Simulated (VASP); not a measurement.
# HfS2: input slips in a band-gap run and what they do, part 2 of 2

Aim: see how common mistakes in a band-structure run show up, on HfS2. The starting structure is a cell with measured lattice constants from the literature and the atomic positions of a computed structure of the Materials Project. Cell and atoms stay as given unless a step says otherwise.

VASP 6.6.1.

Results so far: reference 1.017 eV; a cutoff far too low 0.878 eV.

### Step 5. Bands with a hybrid's name typed into the meta-GGA tag

Level of this step: the functional as typed; plane waves and PAW (Hf_pv, S) (VASP).

A slip made on purpose: a hybrid's name typed into the meta-GGA tag. Against step 2 the input has METAGGA = HSE06 and no GGA (also changed: NELM).

Contents of INCAR:

```
SYSTEM = HfS2
PREC = Accurate
ENCUT = 350
EDIFF = 1E-06
NELM = 60
ISMEAR = 0
SIGMA = 0.03
LREAL = .FALSE.
ALGO = Normal
NBANDS = 24
LORBIT = 11
LWAVE = .FALSE.
LCHARG = .FALSE.
KPAR = 4
METAGGA = HSE06
```

Contents of POSCAR:

```
HfS2
1.0
    3.6349998516      0.0000000000      0.0000000000
   -1.8174999258      3.1480022142      0.0000000000
    0.0000000000      0.0000000000      5.8370000000
Hf S
1 2
Direct
    0.0000000000      0.0000000000      0.0000000000
    0.3333333333      0.6666666667      0.2360479500
    0.6666666667      0.3333333333      0.7639520500
```

Contents of KPOINTS:

```
Automatic mesh
0
Gamma
8 8 4
0 0 0
```

Contents of KPOINTS_OPT:

```
Line mode
10
Line-mode
Reciprocal
  0.00000000   0.00000000   0.00000000 GAMMA
  0.50000000   0.00000000   0.00000000 M

  0.50000000   0.00000000   0.00000000 M
  0.33333333   0.33333333   0.00000000 K

  0.33333333   0.33333333   0.00000000 K
  0.00000000   0.00000000   0.00000000 GAMMA

  0.00000000   0.00000000   0.00000000 GAMMA
  0.00000000   0.00000000   0.50000000 A

  0.00000000   0.00000000   0.50000000 A
  0.50000000   0.00000000   0.50000000 L

  0.50000000   0.00000000   0.50000000 L
  0.33333333   0.33333333   0.50000000 H

  0.33333333   0.33333333   0.50000000 H
  0.00000000   0.00000000   0.50000000 A

  0.50000000   0.00000000   0.50000000 L
  0.50000000   0.00000000   0.00000000 M

  0.33333333   0.33333333   0.00000000 K
  0.33333333   0.33333333   0.50000000 H
```

The projector-augmented-wave data sets are Hf_pv and S (LDA family, release 64).

Launch:

```console
> mpirun -np 4 vasp_std
```

The log of the run:

```text
[banner, memory and clock lines left out]
running    4 mpi-ranks, on    1 nodes
[...]
|                                                                             |
|     EEEEEEE  RRRRRR   RRRRRR   OOOOOOO  RRRRRR      ###     ###     ###     |
|     E        R     R  R     R  O     O  R     R     ###     ###     ###     |
|     E        R     R  R     R  O     O  R     R     ###     ###     ###     |
|     EEEEE    RRRRRR   RRRRRR   O     O  RRRRRR       #       #       #      |
|     E        R   R    R   R    O     O  R   R                               |
|     E        R    R   R    R   O     O  R    R      ###     ###     ###     |
|     EEEEEEE  R     R  R     R  OOOOOOO  R     R     ###     ###     ###     |
|                                                                             |
|     Error: One of the selected functionals does not exist.                  |
|                                                                             |
|       ---->  I REFUSE TO CONTINUE WITH THIS SICK JOB ... BYE!!! <----       |
|                                                                             |

1
1
1
1
```

It took 4.2 s on 4 MPI ranks of AMD EPYC 7R43, shared host.

VASP stopped with this message: “Error: One of the selected functionals does not exist”.

### Step 6. Bands with too few electronic steps

A slip made on purpose: too few electronic steps. Against step 2 the input has NELM = 4.

Contents of INCAR:

```
SYSTEM = HfS2
PREC = Accurate
ENCUT = 350
EDIFF = 1E-06
NELM = 4
ISMEAR = 0
SIGMA = 0.03
LREAL = .FALSE.
ALGO = Normal
GGA = CA
NBANDS = 24
LORBIT = 11
LWAVE = .FALSE.
LCHARG = .FALSE.
KPAR = 4
```

POSCAR is that of step 5.

KPOINTS is that of step 5.

KPOINTS_OPT is that of step 5.

Launch:

```console
> mpirun -np 4 vasp_std
```

The log of the run:

```text
[... set-up lines as in an earlier step ...]
 entering main loop
       N       E                     dE             d eps       ncg     rms          rms(c)
[... 4 cycles as in an earlier step ...]
 -----------------------------------------------------------------------------
|                                                                             |
|           W    W    AA    RRRRR   N    N  II  N    N   GGGG   !!!           |
|           W    W   A  A   R    R  NN   N  II  NN   N  G    G  !!!           |
|           W    W  A    A  R    R  N N  N  II  N N  N  G       !!!           |
|           W WW W  AAAAAA  RRRRR   N  N N  II  N  N N  G  GGG   !            |
|           WW  WW  A    A  R   R   N   NN  II  N   NN  G    G                |
|           W    W  A    A  R    R  N    N  II  N    N   GGGG   !!!           |
|                                                                             |
|     The electronic self-consistency was not achieved in the given           |
|     number of steps (NELM). The forces and other quantities evaluated       |
|     might not be reliable so examine the results carefully. If you find     |
|     spurious results, we suggest increasing NELM, if you were close to      |
|     convergence or switching to a different ALGO or adjusting the           |
|     density mixing parameters otherwise.                                    |
|                                                                             |
 -----------------------------------------------------------------------------

   1 F= -.26617987E+02 E0= -.26617987E+02  d E =-.120030E-31
 Start KPOINTS_OPT (optional k-point list driver)
k-point batch [1-35\90]
       N       E                     dE             ncg
DAV:   1    -0.339414281686E+04   -0.16940E+05     1680
DAV:   2    -0.652540493309E+04   -0.31313E+04     2120
DAV:   3    -0.666085382028E+04   -0.13545E+03     2200
DAV:   4    -0.666242664853E+04   -0.15728E+01     2048
[...]
k-point batch [71-90\90]
       N       E                     dE             ncg
DAV:   1     0.570685919213E+04   -0.14783E+05      976
DAV:   2     0.393944885438E+04   -0.17674E+04     1240
DAV:   3     0.386584986989E+04   -0.73599E+02     1272
DAV:   4     0.386500662802E+04   -0.84324E+00     1168
```

Wall time 16 s (4 MPI ranks); peak memory 0.6 GiB.

Parts of OUTCAR (step 6):

```text
  Total        4.6619601      4.6619601      2.1884278      0.0000000      0.0000000     -0.0000000
  in kB      111.8278593    111.8278593     52.4944861      0.0000000      0.0000000     -0.0000000
  external PRESSURE =      92.0500682 kB  Pullay stress =       0.0000000 kB

 POSITION                                       TOTAL-FORCE (eV/Angst)
 -----------------------------------------------------------------------------------
      0.00000      0.00000      0.00000         0.000000      0.000000     -0.000000
     -0.00000      2.09867      1.37781        -0.000000     -0.000000      0.646071
      1.81750      1.04933      4.45919         0.000000      0.000000     -0.646071
 -----------------------------------------------------------------------------------
    total drift:                                0.000000     -0.000000      0.000000

  FREE ENERGIE OF THE ION-ELECTRON SYSTEM (eV)
  ---------------------------------------------------
  free  energy   TOTEN  =       -26.6179867390 eV

  energy  without entropy=      -26.6179867390  energy(sigma->0) =      -26.61798674

[... 2 parts as in an earlier step ...]

[... 1 further part left out ...]
[key lines of the parts left out:]
E-fermi :   2.4993
```

The electronic loop didn't reach EDIFF within its 4 cycles (NELM).

### Step 7. Comparison

```csv
run,ended,gap (eV),change (eV),core minutes
reference,converged,1.017,-,2.07
no empty bands,converged,-,-,0.627
a cutoff far too low,converged,0.878,-0.139,0.667
a hybrid's name typed into the meta-GGA tag,stopped by VASP,-,-,0.28
too few electronic steps,not converged,-,-,1.09
```

Core minutes are wall time times ranks of the run shown, on a shared host.

### Step 8. Results

| Quantity | Value |
| --- | --- |
| reference gap | 1.017 eV |
| gap with a cutoff far too low | 0.878 eV |
| run with no empty bands | converged |
| run with a hybrid's name typed into the meta-GGA tag | stopped by VASP |
| run with too few electronic steps | not converged |

In words: VASP stopped by itself in the run with a hybrid's name typed into the meta-GGA tag. The run with too few electronic steps didn't converge. The run without empty bands converged, and still can't show a gap. Finished, but with signs in the output that stand out against the reference: a cutoff far too low, with the gap changed by -0.14 eV (signs: a stress of up to 59.1 GPa and forces of up to 1.74 eV/Å). Further runs on this material are not shown.

[Lines on the potential files, build, host, timing and source positions are cut from VASP's logs without a mark.]

[Logs are printed without paths, hosts, clocks, repeated set-up lines and the standing remarks that a program may print on its own settings, such as how far it seeks lower states.]

[Hosts, paths, dates, database ids (printed as entryN), source tags and the programs' standing remarks are cut or masked in the printed files.]
